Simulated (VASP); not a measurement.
# Na2ZnSe2 (P1) in VASP: a series of runs, part 2 of 2

VASP 6.6.1.

## Step 3: Single point, PBE

INCAR

```
ALGO = Fast
EDIFF = 1E-6
ENCUT = 520
GGA = PE
ISIF = 2
ISMEAR = -1
LASPH = True
LCHARG = True
LELF = True
LREAL = Auto
LVHAR = True
LWAVE = False
NBANDS = 92
NELM = 60
PREC = Accurate
SIGMA = 0.05
```

KPOINTS

```
k-points
0
Gamma
  2 1 2
```

POSCAR

```
Na2ZnSe2
1.0
    6.6710890000      0.0000000000      0.0000000000
    0.0000000000     11.8322520000      0.0000000000
    0.0000000000      0.0000000000      6.1448890000
Na Zn Se
8 4 8
Direct
    0.3110136891      0.1331783671     -0.0430276283
    0.1427203265      0.3824377642      0.3876717708
    0.4126912413      0.8391471040      0.5300828054
   -0.0275217435      0.7129665595      0.1719152291
    0.8335820434      0.6157914825      0.5787736768
    0.6488745691      0.9158188991     -0.0161923185
    0.7399691415      0.3693126211      0.0458104288
    0.7837401060      0.1909104032      0.6033632178
    0.0380597531     -0.0120010967      0.3072634835
    0.0474435283     -0.0187453749      0.7855471433
    0.5033211219      0.5064547307      0.6777990620
    0.4041918793      0.5154301987      0.1772855458
    0.2103254806      0.1215829413      0.5330771638
    0.3018547646      0.3745102792     -0.0648180952
    0.7241996022      0.4112150417      0.4581856564
    0.8255473732      0.0905153136      0.0402936489
    0.6211279748      0.6479916080     -0.0567463464
    0.8848330460      0.8361299269      0.5226294568
    0.2451024113      0.8854527439      0.0471285974
    0.2378921942      0.5934964874      0.4881455141
```

Potentials or basis: VASP PAW PBE potentials, release 64 (Na_pv, Zn, Se).

Run with:

```bash
$ cat potpaw_PBE.64/Na_pv/POTCAR potpaw_PBE.64/Zn/POTCAR potpaw_PBE.64/Se/POTCAR > POTCAR
$ mpirun -np 1 vasp_std > vasp.out
```

OUTCAR:

```text
EDIFF = 1E-6
   ENCUT = 520
   GGA = PE
   ISIF = 2
   ISMEAR = -1
   LASPH = True
   LREAL = Auto
   NELM = 60
   PREC = Accurate

 ion  position               nearest neighbor table
   1  0.311  0.133  0.957-  13 2.69  10 2.73
   2  0.143  0.382  0.388-  20 2.65  12 2.68
   3  0.413  0.839  0.530-
   4  0.972  0.713  0.172-  18 2.67
   5  0.834  0.616  0.579-  11 2.63  15 2.63  18 2.65  17 2.68  20 2.77
   6  0.649  0.916  0.984-  16 2.40  19 2.75
   7  0.740  0.369  0.046-  15 2.58
   8  0.784  0.191  0.603-  15 2.78
   9  0.038  0.988  0.307-  13 2.40  19 2.44  18 2.45  16 2.48  10 2.94
  10  0.047  0.981  0.786-  19 2.37  16 2.51  13 2.52  18 2.60   1 2.73   9 2.94
  11  0.503  0.506  0.678-  15 2.29  20 2.36  17 2.47  14 2.60   5 2.63
  12  0.404  0.515  0.177-  14 2.34  20 2.39  17 2.57   2 2.68
  13  0.210  0.122  0.533-   9 2.40  10 2.52   1 2.69
  14  0.302  0.375  0.935-  12 2.34  11 2.60
  15  0.724  0.411  0.458-  11 2.29   7 2.58   5 2.63   8 2.78
  16  0.826  0.091  0.040-   6 2.40   9 2.48  10 2.51
  17  0.621  0.648  0.943-  11 2.47  12 2.57   5 2.68
  18  0.885  0.836  0.523-   9 2.45  10 2.60   5 2.65   4 2.67
  19  0.245  0.885  0.047-  10 2.37   9 2.44   6 2.75
[... 212 lines left out ...]
  band No.  band energies     occupation
      1     -22.7855      2.00000
      2     -22.7654      2.00000
      3     -22.7504      2.00000
      4     -22.6132      2.00000
      5     -22.5914      2.00000
      6     -22.5553      2.00000
[... 353 lines left out ...]
     87       5.9849      0.00000
     88       6.3058      0.00000
 [bands above 88 left out]

------------------------ aborting loop because EDIFF is reached ----------------------------------------

  FORCE on cell =-STRESS in cart. coord.  units (eV):
  Direction    XX          YY          ZZ          XY          YZ          ZX
  --------------------------------------------------------------------------------------
  -------------------------------------------------------------------------------------
  Total       12.4375315     14.8993394     13.0887865      2.1655644      2.5427787     -0.9558939
  in kB       41.0834200     49.2152175     43.2346332      7.1532514      8.3992586     -3.1574909
  external PRESSURE =      44.5110903 kB  Pullay stress =       0.0000000 kB

 VOLUME and BASIS-vectors are now :
 -----------------------------------------------------------------------------
  energy-cutoff  :      520.00
  volume of cell :      485.04
      direct lattice vectors                 reciprocal lattice vectors
     6.671089000  0.000000000  0.000000000     0.149900563  0.000000000  0.000000000
     0.000000000 11.832252000  0.000000000     0.000000000  0.084514765  0.000000000
     0.000000000  0.000000000  6.144889000     0.000000000  0.000000000  0.162736870

 POSITION                                       TOTAL-FORCE (eV/Angst)
 -----------------------------------------------------------------------------------
      2.07480      1.57580      5.88049         0.372853      0.412892      0.816008
      0.95210      4.52510      2.38220        -0.225614     -1.045929      0.385737
      2.75310      9.92900      3.25730        -0.121341     -0.268227     -0.058871
      6.48749      8.43600      1.05640         0.439551     -0.347471     -0.685531
      5.56090      7.28620      3.55650         0.680737      0.185565      0.124323
      4.32870     10.83620      6.04539        -0.707298     -1.864806     -0.171241
[... 12 lines left out ...]
      1.63510     10.47690      0.28960         0.684761     -0.426925     -0.113262
      1.58700      7.02240      2.99960         0.001872      1.078724     -0.609805
 -----------------------------------------------------------------------------------
    total drift:                                0.053363     -0.002595      0.001659

  FREE ENERGIE OF THE ION-ELECTRON SYSTEM (eV)
  ---------------------------------------------------
  free  energy   TOTEN  =       -57.9621513534 eV

  energy  without entropy=      -57.9621513065  energy(sigma->0) =      -57.96215133
```

Run time: 9.1 min. Hardware: 1 thread of Intel Xeon Platinum 8375C at 2.90GHz (Ice Lake), shared host; peak memory 0.53 GiB.

What came out:

```yaml
Free_energy: -57.9622 eV
Pressure: 4.5 GPa
Largest_force: 2.142 eV/Å
Band_gap_on_the_k_mesh: 1.75 eV, direct
```

Forces in eV/Å, atoms in the order of the input:
```
Na   0.373  0.413  0.816
Na  -0.226 -1.046  0.386
Na  -0.121 -0.268 -0.059
Na   0.440 -0.347 -0.686
Na   0.681  0.186  0.124
Na  -0.707 -1.865 -0.171
Na   0.198 -0.283 -0.879
Na  -0.065 -0.227 -0.148
Zn  -0.141 -0.031 -0.119
Zn  -0.497 -0.124 -0.650
Zn  -1.061 -0.201  1.212
Zn   0.708  1.156 -0.220
Se   0.217  0.139 -0.206
Se  -0.202 -0.495 -0.067
Se   0.374 -0.989 -0.139
Se   0.212  2.132 -0.028
Se  -0.148 -0.156  0.867
Se  -0.721  1.354  0.690
Se   0.685 -0.427 -0.113
Se   0.002  1.079 -0.610
```

Stress tensor (GPa, compression positive):
```
 4.11  0.72 -0.32
 0.72  4.92  0.84
-0.32  0.84  4.32
```

Levels at points of the mesh, in eV from the valence-band top:
```
           k point  band 74  band 75  band 76  band 77  band 78  band 79
(0.00, 0.00, 0.00)    -0.14    -0.01     0.00     1.75     2.89     3.14
(0.50, 0.00, 0.00)    -0.34    -0.11    -0.02     3.21     3.60     3.76
(0.00, 0.00, 0.50)    -0.26    -0.11    -0.03     3.17     3.45     3.52
(0.50, 0.00, 0.50)    -0.27    -0.15    -0.08     2.98     3.09     3.35
```

Caveat: the k mesh is coarse (spacing up to 0.53 Å⁻¹), so the values aren't converged; forces of over 1 eV/Å show positions far from the minimum, so gaps and moduli don't describe the material at rest. A hybrid or GW would open this gap; PBE tends to underestimate it.

## Step 4: Single point, PBE

INCAR

```
SYSTEM = Na2ZnSe2
PREC     = Accurate       ! precision mode
ENCUT    = 520            ! plane-wave cutoff, eV
EDIFF    = 1E-7           ! SCF threshold, eV
ISMEAR   = -1             ! smearing method
SIGMA    = 0.05           ! smearing width, eV
LREAL    = Auto         
LASPH    = .True.         ! aspherical terms in the spheres
NELM     = 80             ! most SCF steps
ALGO     = Fast           ! electronic algorithm
ISIF     = 2              ! what is computed and relaxed
LWAVE    = .False.        ! write WAVECAR
LCHARG   = .False.        ! write CHGCAR
GGA      = PE             ! functional
NBANDS   = 92             ! bands
```

KPOINTS

```
Automatic mesh
0
Gamma
  2 1 2
  0 0 0
```

POSCAR

```
Na2ZnSe2
1.0
    6.6710890000      0.0000000000      0.0000000000
    0.0000000000     11.8322520000      0.0000000000
    0.0000000000      0.0000000000      6.1448890000
Na Zn Se
8 4 8
Direct
    0.4280860291      0.1486361176      0.1327932856
    0.0982448293      0.3289737237      0.3245624128
    0.3831758203      0.8806184993      0.5226294568
    0.0517606646      0.7127214667      0.0942083738
    0.8475527759      0.6097233223      0.5867152360
    0.6876088747      0.8595067110     -0.0436297547
    0.7780288945      0.3624077648     -0.0865597409
    0.6495191415      0.1477656155      0.5973094062
    0.0614592310     -0.0061695779      0.3235859915
    0.0257529168     -0.0131589489      0.7819506585
    0.4551580709      0.4959326424      0.6838365998
    0.4304844381      0.5520588980      0.2041696766
    0.2994713457      0.1188362114      0.5296922369
    0.2940599353      0.3576833894     -0.0433531021
    0.6785398906      0.3893679749      0.4571929615
    0.8292649071      0.1136808107      0.0441016917
    0.6580334935      0.6190199465     -0.0388127434
    0.8216649486      0.8700541537      0.5432807655
    0.2615015330      0.8866866595      0.0627025159
    0.2020659595      0.6062835714      0.4132540067
```

Run with:

```bash
$ cat potpaw_PBE.64/Na_pv/POTCAR potpaw_PBE.64/Zn/POTCAR potpaw_PBE.64/Se/POTCAR > POTCAR
$ mpirun -np 1 vasp_std > vasp.out
```

Run time: 8.3 min. Hardware: 1 thread of Intel Xeon Platinum 8375C at 2.90GHz (Ice Lake), shared host; peak memory 0.53 GiB.

Results (log left out):

```yaml
Free_energy: -57.3451 eV
Pressure: 3.1 GPa
Largest_force: 3.579 eV/Å
Band_gap_on_the_k_mesh: 1.09 eV, direct
```

Forces on the atoms (eV/Å):
```
Na  -0.089  0.005 -0.888
Na  -0.196  0.077  0.764
Na   0.224 -0.502  0.092
Na  -0.828 -0.715 -0.547
Na  -0.157 -0.069 -0.414
Na  -0.507  0.268  0.713
Na   0.151  0.040  0.323
Na   1.822  0.307  0.308
Zn  -0.530  0.697 -0.509
Zn   0.601  0.801  0.708
Zn  -0.843 -0.410  0.459
Zn   1.896 -2.372 -1.825
Se  -3.007 -0.909  0.591
Se   0.329  1.127 -0.762
Se   0.271 -0.014 -0.314
Se   0.668 -0.550 -0.087
Se   0.533  0.489 -0.374
Se   0.369  0.104 -0.636
Se   0.382  1.023 -0.959
Se  -1.088  0.603  3.356
```

Stress tensor (GPa, compression positive):
```
 4.63 -0.47 -2.23
-0.47  0.75  0.03
-2.23  0.03  3.91
```

Levels at points of the mesh, in eV from the valence-band top:
```
           k point  band 74  band 75  band 76  band 77  band 78  band 79
(0.00, 0.00, 0.00)    -0.43    -0.34     0.00     1.09     2.12     2.40
(0.50, 0.00, 0.00)    -0.65    -0.42    -0.19     2.39     2.76     2.91
(0.00, 0.00, 0.50)    -0.57    -0.36    -0.09     2.51     2.90     3.13
(0.50, 0.00, 0.50)    -0.51    -0.25    -0.04     1.93     2.35     2.51
```

Caveat: the k mesh is coarse (spacing up to 0.53 Å⁻¹), so the values aren't converged; forces of over 1 eV/Å show positions far from the minimum, so gaps and moduli don't describe the material at rest. PBE gaps usually lie below the measured ones, often by a third to a half.

## Step 5: Single point, PBE

INCAR

```
PREC = Accurate
ENCUT = 520
EDIFF = 1E-7
ISMEAR = -1
SIGMA = 0.05
LREAL = Auto
LASPH = T
NELM = 60
ALGO = Normal
ISIF = 2
LWAVE = F
LCHARG = F
GGA = PE
NBANDS = 92
```

KPOINTS

```
Automatic mesh
0
Gamma
  2 1 2
```

POSCAR

```
Na2ZnSe2
1.0
    6.6710890000      0.0000000000      0.0000000000
    0.0000000000     11.8322520000      0.0000000000
    0.0000000000      0.0000000000      6.1448890000
Na Zn Se
8 4 8
Direct
    0.4373049138      0.1834984583      0.2153822469
    0.0834946138      0.3227449855      0.3700636415
    0.2439931471      0.8055524849      0.4792600810
   -0.0034926831      0.7075660660      0.1033704596
    0.7602506877      0.5938599009      0.3540177862
    0.6842960722      0.8710260735      0.0784066238
    0.7476290603      0.3811446883     -0.0135397076
    0.8449145259      0.1763400577      0.6456748039
    0.0231746271     -0.0044877340      0.3441884792
    0.0956965197     -0.0034989113      0.8342054673
    0.3809273119      0.5045954058      0.7216891957
    0.3818267152      0.5543238937      0.1138832614
    0.2548459479      0.1012402373      0.5597822841
    0.3069363937      0.3515476175     -0.0557861989
    0.6488895591      0.3607343725      0.4393570006
    0.8029423682      0.1051025620      0.0460057130
    0.6360580709      0.6524877935     -0.1475860671
    0.7438365760      0.8566416604      0.4992767160
    0.2497343387      0.8963297942      0.0549399672
    0.2220626947      0.5856112598      0.4214559449
```

Run with:

```bash
$ cat potpaw_PBE.64/Na_pv/POTCAR potpaw_PBE.64/Zn/POTCAR potpaw_PBE.64/Se/POTCAR > POTCAR
$ mpirun -np 1 vasp_std > vasp.out
```

Wall time 5.4 min (1 thread of Intel Xeon Platinum 8259CL at 2.50GHz (Skylake/Cascade Lake), shared host); peak memory 0.53 GiB.

Results (log left out):

- Free energy: -55.6265 eV
- Pressure: 3.5 GPa
- Largest force: 4.057 eV/Å
- Band gap on the k mesh: 0.93 eV, direct

Forces on the atoms (eV/Å):
```
Na   0.551 -0.326 -0.372
Na   0.112  0.318  0.022
Na   0.508  0.580  0.718
Na   0.282  0.323 -0.587
Na  -0.343 -0.166  1.004
Na  -0.609  0.535 -0.893
Na   0.054 -0.157 -0.363
Na  -0.490  0.025 -0.471
Zn  -1.067 -0.127 -0.748
Zn  -2.458  2.483 -1.780
Zn   1.195 -0.601 -0.850
Zn   1.434 -0.911 -1.266
Se  -0.332  0.202  0.186
Se  -0.987  0.602  0.072
Se   0.348  0.624  0.389
Se   0.896 -0.318  0.463
Se  -0.547 -0.749  0.965
Se   1.439  0.062  0.224
Se   1.763 -2.660  2.505
Se  -1.750  0.262  0.782
```

Stress tensor (GPa, compression positive):
```
 1.67 -1.63  0.50
-1.63  3.08 -1.76
 0.50 -1.76  5.62
```

Levels at points of the mesh, in eV from the valence-band top:
| k point | band 72 | band 73 | band 74 | band 75 | band 76 | band 77 | band 78 | band 79 | band 80 | band 81 |
| --- | --- | --- | --- | --- | --- | --- | --- | --- | --- | --- |
| (0.00, 0.00, 0.00) | -0.62 | -0.50 | -0.30 | -0.10 | 0.00 | 0.93 | 1.77 | 2.47 | 2.96 | 3.01 |
| (0.50, 0.00, 0.00) | -0.64 | -0.48 | -0.39 | -0.24 | -0.10 | 1.65 | 2.77 | 2.98 | 3.32 | 3.46 |
| (0.00, 0.00, 0.50) | -0.72 | -0.57 | -0.42 | -0.14 | -0.03 | 2.15 | 2.78 | 2.92 | 3.16 | 3.57 |
| (0.50, 0.00, 0.50) | -0.53 | -0.43 | -0.27 | -0.12 | -0.06 | 2.30 | 2.49 | 2.63 | 2.72 | 3.18 |

Caveat: the k mesh is coarse (spacing up to 0.53 Å⁻¹), so the values aren't converged; forces of over 1 eV/Å show positions far from the minimum, so gaps and moduli don't describe the material at rest.
